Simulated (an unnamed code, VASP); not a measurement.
## CdCl2: VASP beside the unnamed code

Wanted: the spread between two codes on one cell, functional and k mesh.

Calculated with the unnamed code; plane waves, with VASP 6.6.1 beside it; single point at LDA.

The database entry behind the starting cell has ideal inner coordinates that were not refined, so it need not match the best structure at ambient conditions.

### Step 1. Set-up

Symmetry: R-3m, No. 166, trigonal system. Conventional cell: a = 3.850 Å, b = 3.850 Å, c = 17.460 Å, α = 90.00°, β = 90.00°, γ = 120.00°. Nearest to Cl lie 3 Cd at 2.66 Å. Nearest to Cd lie 6 Cl at 2.66 Å. Farther neighbours and most contacts between anions are not listed.

As a file:

```cif
data_structure
_symmetry_space_group_name_H-M 'R-3m:H'
_symmetry_Int_Tables_number 166
_cell_length_a 3.8500
_cell_length_b 3.8500
_cell_length_c 17.4600
_cell_angle_alpha 90.000
_cell_angle_beta 90.000
_cell_angle_gamma 120.000
_cell_volume 224.13
loop_
_atom_site_label
_atom_site_type_symbol
_atom_site_symmetry_multiplicity
_atom_site_Wyckoff_symbol
_atom_site_fract_x
_atom_site_fract_y
_atom_site_fract_z
_atom_site_occupancy
Cl1 Cl 6 c 0.00000 0.00000 0.75000 1
Cd1 Cd 3 a 0.00000 0.00000 0.00000 1
```

### Step 2. VASP: single point, LDA

A single point gives forces, pressure and levels at one fixed geometry, so differences don't come from the geometry; what else differs is listed under the comparison.

Lines of VASP's logs that name or quote its potential files are left out.

INCAR reads:

```
SYSTEM = CdCl2
PREC = Accurate
ENCUT = 400
EDIFF = 1E-05
NELM = 100
ISMEAR = 0
SIGMA = 0.05
LREAL = .FALSE.
ALGO = Normal
GGA = CA
NBANDS = 48
LWAVE = .FALSE.
LCHARG = .FALSE.
KPAR = 8
ICORELEVEL = 1
```

POSCAR reads:

```
CdCl2
1.0
    0.0000000000      2.2227985364     -5.8200000000
    5.7750000000      3.3341978046      0.0000000000
    5.7750000000     -3.3341978046      0.0000000000
Cl Cd Cl
1 3 5
Direct
    0.7500000000      0.7500000000      0.2500000000
    0.0000000000      0.0000000000      0.0000000000
    0.0000000000      0.3333333333      0.3333333333
    0.0000000000      0.6666666667      0.6666666667
    0.7500000000      0.0833333333      0.5833333333
    0.7500000000      0.4166666667      0.9166666667
    0.2500000000      0.2500000000      0.7500000000
    0.2500000000      0.5833333333      0.0833333333
    0.2500000000      0.9166666667      0.4166666667
```

KPOINTS reads:

```
Automatic mesh
0
Gamma
4 4 4
0 0 0
```

The projector-augmented-wave data sets are Cl, Cd and Cl (PBE family, release 64).

Started as:

```bash
$ mpirun -np 8 vasp_std
```

Numbers of over 12 decimals in the logs are rounded to 6 here.

The program printed:

```text
[banner, memory and clock lines left out]
running    8 mpi-ranks, on    1 nodes
 distrk:  each k-point on    1 cores,    8 groups
 distr:  one band on    1 cores,    1 groups

 POSCAR found type information on POSCAR ClCdCl
 POSCAR found :  3 types and       9 ions
|                                                                             |
|           W    W    AA    RRRRR   N    N  II  N    N   GGGG   !!!           |
|           W    W   A  A   R    R  NN   N  II  NN   N  G    G  !!!           |
|           W    W  A    A  R    R  N N  N  II  N N  N  G       !!!           |
|           W WW W  AAAAAA  RRRRR   N  N N  II  N  N N  G  GGG   !            |
|           WW  WW  A    A  R   R   N   NN  II  N   NN  G    G                |
|           W    W  A    A  R    R  N    N  II  N    N   GGGG   !!!           |
|                                                                             |
|     For optimal performance we recommend to set                             |
|       NCORE = 2 up to number-of-cores-per-socket                            |
|     NCORE specifies how many cores store one orbital (NPAR=cpu/NCORE).      |
|     This setting can greatly improve the performance of VASP for DFT.       |
|     The default, NCORE=1 might be grossly inefficient on modern             |
|     multi-core architectures or massively parallel machines. Do your        |
|     Unfortunately you need to use the default for GW and RPA                |
|     calculations (for HF NCORE is supported but not extensively tested      |
|     yet).                                                                   |
|                                                                             |

|                                                                             |
|               ----> ADVICE to this user running VASP <----                  |
|                                                                             |
|     You enforced a specific xc type in the INCAR file but a different       |
|     [... a line on the potential file left out ...]
|     I HOPE YOU KNOW WHAT YOU ARE DOING!                                     |
|                                                                             |

 LDA part: xc-table for (Slater(with rela. corr.)+CA(PZ))
 , standard interpolation
 POSCAR, INCAR and KPOINTS ok, starting setup
 FFT: planning ... GRIDC
 FFT: planning ... GRID_SOFT
 FFT: planning ... GRID
 WAVECAR not read
 entering main loop
       N       E                     dE             d eps       ncg     rms          rms(c)
DAV:   1     0.528182814083E+03    0.52818E+03   -0.32725E+04  2320   0.120E+03
DAV:   2     0.111432717532E+02   -0.51704E+03   -0.50211E+03  2752   0.318E+02
DAV:   3    -0.289871594571E+02   -0.40130E+02   -0.39856E+02  2680   0.897E+01
DAV:   4    -0.296303919673E+02   -0.64323E+00   -0.64230E+00  2704   0.120E+01
DAV:   5    -0.296442313703E+02   -0.13839E-01   -0.13838E-01  2784   0.171E+00    0.133E+01
DAV:   6    -0.279658158252E+02    0.16784E+01   -0.34173E+00  3104   0.184E+01    0.111E+01
DAV:   7    -0.278781839981E+02    0.87632E-01   -0.11559E+00  2680   0.519E+00    0.546E+00
DAV:   8    -0.278653862920E+02    0.12798E-01   -0.29126E-01  2680   0.408E+00    0.789E-01
DAV:   9    -0.278540436467E+02    0.11343E-01   -0.36977E-02  2752   0.179E+00    0.351E-01
DAV:  10    -0.278543414745E+02   -0.29783E-03   -0.40545E-03  2616   0.281E-01    0.162E-01
DAV:  11    -0.278543676195E+02   -0.26145E-04   -0.97399E-05  2768   0.494E-02    0.480E-02
DAV:  12    -0.278543745805E+02   -0.69610E-05   -0.15430E-05  1768   0.273E-02
   1 F= -.27854375E+02 E0= -.27854375E+02  d E =-.708092E-13
```

Parts of OUTCAR (step 2):

```text
ion  position               nearest neighbor table
   1  0.750  0.750  0.250-   2 2.66   3 2.66   4 2.66
   2  0.000  0.000  0.000-   1 2.66   7 2.66   6 2.66   5 2.66   8 2.66   9 2.66
   3  0.000  0.333  0.333-   6 2.66   9 2.66   8 2.66   5 2.66   1 2.66   7 2.66
   4  0.000  0.667  0.667-   5 2.66   8 2.66   6 2.66   9 2.66   1 2.66   7 2.66
   5  0.750  0.083  0.583-   4 2.66   3 2.66   2 2.66
   6  0.750  0.417  0.917-   3 2.66   4 2.66   2 2.66
   7  0.250  0.250  0.750-   2 2.66   3 2.66   4 2.66
   8  0.250  0.583  0.083-   4 2.66   3 2.66   2 2.66
   9  0.250  0.917  0.417-   3 2.66   4 2.66   2 2.66

  LATTYP: Found a base centered monoclinic cell.
 ALAT       =     6.6683956092
 B/A-ratio  =     1.7320508076
 C/A-ratio  =     0.9342617201
 COS(beta)  =    -0.3567879601

 Subroutine GETGRP returns: Found  2 space group operations
 (whereof  2 operations were pure point group operations)

The static configuration has the point symmetry C_1h.

 Found     24 irreducible k-points:

   k-points           NKPTS =     24   k-points in BZ     NKDIM =     24   number of bands    NBANDS=     48

   dimension x,y,z NGX =    42 NGY =   48 NGZ =   48
   dimension x,y,z NGXF=    84 NGYF=   96 NGZF=   96

   ENCUT  =  400.0 eV  29.40 Ry    5.42 a.u.  10.16 10.87 10.87*2*pi/ulx,y,z

   NELECT =      78.0000    total number of electrons

 k-points in reciprocal lattice and weights: Automatic mesh
   0.00000000  0.00000000  0.00000000       0.016
   0.25000000  0.00000000  0.00000000       0.031
   0.50000000  0.00000000  0.00000000       0.016
  -0.00000000  0.25000000 -0.00000000       0.062
   0.25000000  0.25000000 -0.00000000       0.062
   0.50000000  0.25000000 -0.00000000       0.062
  -0.25000000  0.25000000 -0.00000000       0.062
  -0.00000000  0.50000000 -0.00000000       0.031
   0.25000000  0.50000000 -0.00000000       0.062
[...]
0.25000000  0.50000000  0.50000000       0.031
   0.50000000  0.50000000  0.50000000       0.016

 the core state eigenenergies are
   1-  1s  -2743.0985  2s   -244.7658  2p   -183.6763
   2-  1s -26514.8406  2s  -3931.9343  2p  -3527.1953  3s   -728.7488  3p   -596.0379
       3d   -388.4915  4s   -100.8194  4p    -61.8676
   3-  1s -26514.8406  2s  -3931.9344  2p  -3527.1953  3s   -728.7488  3p   -596.0379
       3d   -388.4915  4s   -100.8195  4p    -61.8676
   4-  1s -26514.8406  2s  -3931.9344  2p  -3527.1953  3s   -728.7488  3p   -596.0379
       3d   -388.4915  4s   -100.8195  4p    -61.8676
   5-  1s  -2743.0985  2s   -244.7658  2p   -183.6763
   6-  1s  -2743.0985  2s   -244.7658  2p   -183.6763
   7-  1s  -2743.0985  2s   -244.7659  2p   -183.6763
   8-  1s  -2743.0985  2s   -244.7659  2p   -183.6763
   9-  1s  -2743.0985  2s   -244.7659  2p   -183.6763

 E-fermi :  -0.2615

 k-point     1 :       0.0000    0.0000    0.0000
  band No.  band energies     occupation
    ...
     35      -0.8515      2.00000
     36      -0.8515      2.00000
     37      -0.7359      2.00000
     38      -0.7359      2.00000
     39      -0.7109      2.00000
     40       2.5860      0.00000
     41       4.4834      0.00000
     42       4.4834      0.00000
     43       5.3342      0.00000
     44       7.3376      0.00000
    ...

 k-point     2 :       0.2500    0.0000    0.0000
  band No.  band energies     occupation
    ...
     35      -1.0537      2.00000
     36      -0.8699      2.00000
     37      -0.8699      2.00000
     38      -0.6603      2.00000
     39      -0.6603      2.00000
     40       3.1898      0.00000
     41       4.4839      0.00000
     42       4.4839      0.00000
     43       5.3753      0.00000
     44       7.3393      0.00000
    ...

 k-point     3 :       0.5000    0.0000    0.0000
  band No.  band energies     occupation
    ...
     35      -1.0239      2.00000
     36      -0.8943      2.00000
     37      -0.8943      2.00000
     38      -0.6024      2.00000
     39      -0.6024      2.00000
     40       3.7964      0.00000
     41       4.4844      0.00000
     42       4.4844      0.00000
     43       5.3596      0.00000
     44       7.3409      0.00000
    ...

  Total       -4.8981475     -4.8991757     -4.4785410      0.0000000      0.0002642      0.0000000
  in kB      -35.0143531    -35.0217035    -32.0148010      0.0000000      0.0018885      0.0000000
  external PRESSURE =     -34.0169525 kB  Pullay stress =       0.0000000 kB

  energy-cutoff  :      400.00
  volume of cell :      224.13
      direct lattice vectors                 reciprocal lattice vectors
     0.000000000  2.222798536 -5.820000000     0.000000000  0.000000000 -0.171821306
     5.775000000  3.334197805  0.000000000     0.086580087  0.149961109  0.057273769
     5.775000000 -3.334197805  0.000000000     0.086580087 -0.149961109 -0.057273769

 POSITION                                       TOTAL-FORCE (eV/Angst)
 -----------------------------------------------------------------------------------
      5.77500      3.33420     -4.36500         0.000000     -0.000008     -0.399296
      0.00000      0.00000      0.00000         0.000000     -0.000004      0.000005
      3.85000      0.00000      0.00000         0.000002     -0.000001      0.000007
      7.70000      0.00000      0.00000        -0.000002     -0.000001      0.000007
      3.85000      0.00000     -4.36500        -0.000019     -0.000018     -0.399300
      7.70000      0.00000     -4.36500         0.000019     -0.000018     -0.399300
      5.77500     -1.11140     -1.45500         0.000000     -0.000006      0.399298
      3.85000      2.22280     -1.45500        -0.000013      0.000027      0.399290
      7.70000      2.22280     -1.45500         0.000013      0.000027      0.399290
 -----------------------------------------------------------------------------------
    total drift:                                0.000000      0.000022     -0.000037

  FREE ENERGIE OF THE ION-ELECTRON SYSTEM (eV)
  ---------------------------------------------------
  free  energy   TOTEN  =       -27.8543745805 eV

  energy  without entropy=      -27.8543745805  energy(sigma->0) =      -27.85437458

[... 3 further parts left out ...]
```

These are scalar-relativistic Kohn-Sham levels of the ground state, with no core hole, so they are not binding energies. The PAW data sets were made with PBE, though LDA sets exist; this is a small mismatch.

### Step 3. The unnamed code: single point, LDA

The unnamed code runs on its default PAW (the set named soft_2) files.

The same cell, functional (in two slightly different forms), mesh and smearing now go to the unnamed code, which takes its cutoff from its data sets.

input.yaml reads:

```yaml
crystal:
  lattice:
    - [0.0, 2.2227985364, -5.82]
    - [5.775, 3.3341978046, 0.0]
    - [5.775, -3.3341978046, 0.0]
  atoms:
    - { symbol: Cl, position: [0.75, 0.75, 0.25] }
    - { symbol: Cd, position: [0.0, 0.0, 0.0] }
    - { symbol: Cd, position: [0.0, 0.3333333333, 0.3333333333] }
    - { symbol: Cd, position: [0.0, 0.6666666667, 0.6666666667] }
    - { symbol: Cl, position: [0.75, 0.0833333333, 0.5833333333] }
    - { symbol: Cl, position: [0.75, 0.4166666667, 0.9166666667] }
    - { symbol: Cl, position: [0.25, 0.25, 0.75] }
    - { symbol: Cl, position: [0.25, 0.5833333333, 0.0833333333] }
    - { symbol: Cl, position: [0.25, 0.9166666667, 0.4166666667] }
hamiltonian:
  xc: lda
  pseudopotentials: { kind: paw }
kpoints:
  mp_grid: { grid: [4, 4, 4] }
scf:
  occupations: { method: gaussian, width: 0.05 }
  n_extra_bands: 6
output:
  forces: true
  stress: true
  eigenvalues: true
```

Started as:

```bash
$ dft run input.yaml --threads 4 --pin off --max-ram 9216MiB --backend cpu --events-out ev --progress --plain --runs-dir out
```

The program printed:

```text
scf.n_extra_bands = 6 over 51 filled bands (N_el = 102.0): the run solves 57 bands
Engine: dft, aarch64-unknown-linux-gnu
Pseudopotentials: kind: paw
Pseudopotential: Cl, paw, valence charge 7, recommended cutoff 420 eV (normal), Cl.paw
Pseudopotential: Cd, paw, valence charge 20, recommended cutoff 420 eV (normal), Cd.paw
Functional definition: SPW92
  exchange = slater_x
  correlation = pw_c
Crystal: 9 atoms, lattice volume = 224.128 Å³
Basis set: ecut = 420 eV, 4401 PW (Γ)
Bands: 57, of which v1, the nominal top of the filled ones, is band 51 counted from 1 (50 counted from 0)
Symmetry: 12 space group operations
Space group: R-3m (ITA 166), of the structure as read, at distance tolerance 6.1e-5 Å
k-points: 24 of 64
Non-local potential: Cl, projectors of the file, l = 0: 2, l = 1: 2, l = 2: 2
Non-local potential: Cd, projectors of the file, l = 0: 3, l = 1: 2, l = 2: 2, l = 3: 1
PAW form: soft (Blöchl's): semilocal exchange-correlation on the pseudo side does not see the compensation charge
PAW frozen core: Cl, regenerated for the run's functional, and the local potential with it (the file was generated under x = pbe(κ = 0.804, μ = 0.219515), c = pbe(β = 0.066725))
PAW frozen core: Cd, regenerated for the run's functional, and the local potential with it (the file was generated under x = pbe(κ = 0.804, μ = 0.219515), c = pbe(β = 0.066725))
PAW one-centre angular grid: Cl, 110 points (default); XC on 64 Gauss nodes
PAW one-centre angular grid: Cd, 590 points (default); XC on 64 Gauss nodes
Initial density: superposition of atomic densities (neutral atoms: chi_scale 0, normalization atom), corrected by the library's trained network
Initial wavefunctions: pseudopotential atomic-orbital guess
Functional: x = slater, c = lda
SCF iter   1: F=—  HF=-30627.497115 eV  |F-HF|=—  |Δ(HF+E_count)|=         —  Δρ=8.56e-3  dr2=1.58e-1  ethr=1.77e-3  ⟨swp⟩=7.3  Hψ=5170  notcnv=0
preconditioner: auto → Resta (q_TF=auto, 2.393 Å⁻¹)  ε∞=5.1  [insulator: Δε(μ)=2.986 eV  Ē_g=10.868 eV  σ=0.050 eV  W_gap=1.00  n_scr=54 (ndim 8)  ℏωp=21.9 eV  f_vac=0.121  D(μ)=0.00/eV (n_scr^D=0)  ε∞_Penn≈5.1]
SCF iter   2: F=—  HF=-30627.452699 eV  |F-HF|=—  |Δ(HF+E_count)|=   4.44e-2  Δρ=3.87e-3  dr2=3.20e-2  ethr=1.55e-4  ⟨swp⟩=2.3  Hψ=2547  notcnv=0  defer=17
SCF iter   3: F=—  HF=-30627.443336 eV  |F-HF|=—  |Δ(HF+E_count)|=   9.36e-3  Δρ=9.10e-4  dr2=1.26e-3  ethr=3.14e-5  ⟨swp⟩=2.0  Hψ=1735  notcnv=0  defer=17
SCF iter   4: F=—  HF=-30627.443251 eV  |F-HF|=—  |Δ(HF+E_count)|=   8.54e-5  Δρ=2.62e-4  dr2=1.46e-4  ethr=1.23e-6  ⟨swp⟩=3.0  Hψ=2826  notcnv=0  defer=17
SCF iter   5: F=—  HF=-30627.443259 eV  |F-HF|=—  |Δ(HF+E_count)|=   8.30e-6  Δρ=6.54e-5  dr2=1.28e-5  ethr=1.44e-7  ⟨swp⟩=3.0  Hψ=2837  notcnv=0  defer=17
SCF iter   6: F=—  HF=-30627.443074 eV  |F-HF|=—  |Δ(HF+E_count)|=   1.85e-4  Δρ=1.42e-5  dr2=1.12e-6  ethr=1.25e-8  ⟨swp⟩=2.0  Hψ=1977  notcnv=0  defer=17
SCF iter   7: F=-30627.443074 eV  HF=-30627.443074 eV  |F-HF|=1.35e-8  |Δ(HF+E_count)|=   1.28e-7  Δρ=4.37e-6  dr2=4.76e-8  ethr=9.80e-11  ⟨swp⟩=8.8  Hψ=5964  notcnv=0
SCF 1 converged in 7 iterations: F = -30627.443074 eV  dr2 = 4.76e-8
  greatest PAW one-centre occupation: 1.000 electrons in one spin orbital (limit 2), on the Cd atom at site 3 (counted from 0), in its partial waves of l = 0
SCF converged after 7 iterations
Free energy (F): -30627.443074 eV
Harris-Foulkes:  -30627.443074 eV  (|F-HF|=1.35e-8)
Internal energy: -30627.443074 eV  (E = F + TS)
E sigma→0 (E₀):  -30627.443074 eV
Fermi energy:    5.207481 eV
--- Per-component energies (eV) ---
  E_band       = -1726.393074
  E_kinetic    = 2474.624365
  E_local      = -14957.387252  (includes V_loc(G=0)·N_el)
  E_nonlocal   = 309.530424
  E_hartree    = 6726.321984
  E_xc         = -1155.947365
  E_vxc        = -1384.886843  (∫ρ·V_xc dr)
  E_paw        = -15598.119084  (= ΣΔE_a)
  E_vpaw       = -1620.930390  (= ΣTr[D̂ρ^β])
  E_aug_tail   = 0.000630  (compensation charges beyond the density's cutoff)
  E_ewald      = -8429.909433
  E_core_change = 3.442657  (= ΣΔE_core)
  E_smearing   = -0.000000  (= −TS)
  E_closure    = 0.000000  (closes the sum)
  Σ components = -30627.443074   (vs F -30627.443074, Δ=0.00e0)
--- Forces (eV/Å), atoms counted from 1 ---
  atom   1  Cl    -0.00000000    -0.00000206    -0.46175966
  atom   2  Cd     0.00000000     0.00000000     0.00000000
  atom   3  Cd     0.00000000     0.00000000     0.00000000
  atom   4  Cd     0.00000000     0.00000000     0.00000000
  atom   5  Cl    -0.00000000    -0.00000206    -0.46175966
  atom   6  Cl     0.00000000    -0.00000206    -0.46175966
  atom   7  Cl    -0.00000000     0.00000206     0.46175966
  atom   8  Cl     0.00000000     0.00000206     0.46175966
  atom   9  Cl     0.00000000     0.00000206     0.46175966
  max |Σ_I F_I| component: 1.45e-19 eV/Å
--- Stress (GPa, compression-positive) ---
       -3.736296      -0.000000      -0.000000
       -0.000000      -3.736209      -0.000002
       -0.000000      -0.000002      -3.355254
  P = ⅓ Tr σ = -3.6093 GPa (-36.093 kbar)
--- Band table (eV; the first three rows and the last of 24) ---
  k-point 0: bands = [... 47 lower, 3.3220, 3.4379, 3.4379, 3.4574, 6.7462, 8.6304, 8.6304, 9.4868, ... 2 higher]
  k-point 1: bands = [... 47 lower, 3.2686, 3.3366, 3.3819, 3.5295, 7.4727, 8.5312, 8.5626, 10.1518, ... 2 higher]
  k-point 2: bands = [... 47 lower, 3.0779, 3.2829, 3.5396, 3.5396, 8.3517, 8.3517, 8.3584, 10.7065, ... 2 higher]
  k-point 23: bands = [... 47 lower, 2.9408, 3.2829, 3.4190, 3.4190, 8.3501, 8.3501, 8.3584, 10.7065, ... 2 higher]
```

Elapsed: 4.6 s, on 4 threads of Arm Neoverse V1, shared host; peak memory 0.68 GiB.

The column dr2 measures how far the density is from self-consistency, as an energy; F and HF (Harris–Foulkes) agree once it is small.

The run ends at a pressure of -3.61 GPa, with forces up to 0.46 eV/Å.

### Step 4. Differences

Known differences besides the PAW data sets themselves: the two LDA forms differ slightly; the data sets hold 102 valence electrons in the unnamed code (default PAW (the set named soft_2) files) and 78 in VASP; the cutoff is 420 eV in the unnamed code and 400 eV in VASP; the unnamed code makes its cores anew for this functional, VASP keeps those of its PBE data sets. Total energies have different zeros and are not compared.

The two programs side by side:

```tsv
quantity	unnamed code	VASP	difference
pressure (GPa)	-3.61	-3.40	-0.21
gap on the k mesh (eV)	3.078	3.093	-0.014
```

Forces (eV/Å; atoms numbered as in POSCAR):

```tsv
atom	unnamed code x, y, z	VASP x, y, z
Cl1	0.000, 0.000, -0.462	0.000, 0.000, -0.399
Cd2	0.000, 0.000, 0.000	0.000, 0.000, 0.000
Cd3	0.000, 0.000, 0.000	0.000, 0.000, 0.000
Cd4	0.000, 0.000, 0.000	0.000, 0.000, 0.000
Cl5	0.000, 0.000, -0.462	0.000, 0.000, -0.399
Cl6	0.000, 0.000, -0.462	0.000, 0.000, -0.399
Cl7	0.000, 0.000, 0.462	0.000, 0.000, 0.399
Cl8	0.000, 0.000, 0.462	0.000, 0.000, 0.399
Cl9	0.000, 0.000, 0.462	0.000, 0.000, 0.399
```

The forces differ by 29 meV/Å r.m.s., which is 15.6 % of the r.m.s. force of 0.19 eV/Å (both taken over all components).

### Step 5. Further runs

The difference is large enough to ask for its cause, so further runs change the set-up of one program at a time, as the table lists.

```tsv
run	r.m.s. force difference (meV/Å)
as above	29
cores kept as stored, as VASP does, whose cores stay as stored	28
The unnamed code's all-electron LAPW method	28
The unnamed code's larger PAW set (cutoff 900 eV)	29
norm-conserving potentials (cutoff 1388 eV)	27
```

Wall times of the further runs, in the table's order: the unnamed code 6.9 s, the unnamed code 41 s, the unnamed code 21 s and the unnamed code 40 s, on 4 threads of Arm Neoverse V1, shared host.

### Step 6. Outcome

```yaml
r_m_s_force_difference_single_point_lda: 29 meV/Å
```

The r.m.s. force difference is 29 meV/Å (single point, LDA), beyond the 12 meV/Å picked in this series as the mark of a large difference. For single point, LDA: no further run halves the r.m.s. force difference; only the unnamed code's side was varied, and the unnamed code's runs with other potentials lie closer to each other than to VASP, which for this quantity points to VASP's side; this was not tested here. The all-electron run, which needs no data set, lies 28 meV/Å from VASP, against 29 for the unnamed code's PAW result. Differences of this kind measure data sets and numerical settings, not the functional's error against experiment.

[Lines on the potential files, build, host, timing and source positions are cut from VASP's logs without a mark.]

[Logs are printed without paths, hosts, clocks, repeated set-up lines and the standing remarks that a program may print on its own settings, such as how far it seeks lower states.]

[Hosts, paths, dates, database ids (printed as entryN), source tags and the programs' standing remarks are cut or masked in the printed files.]
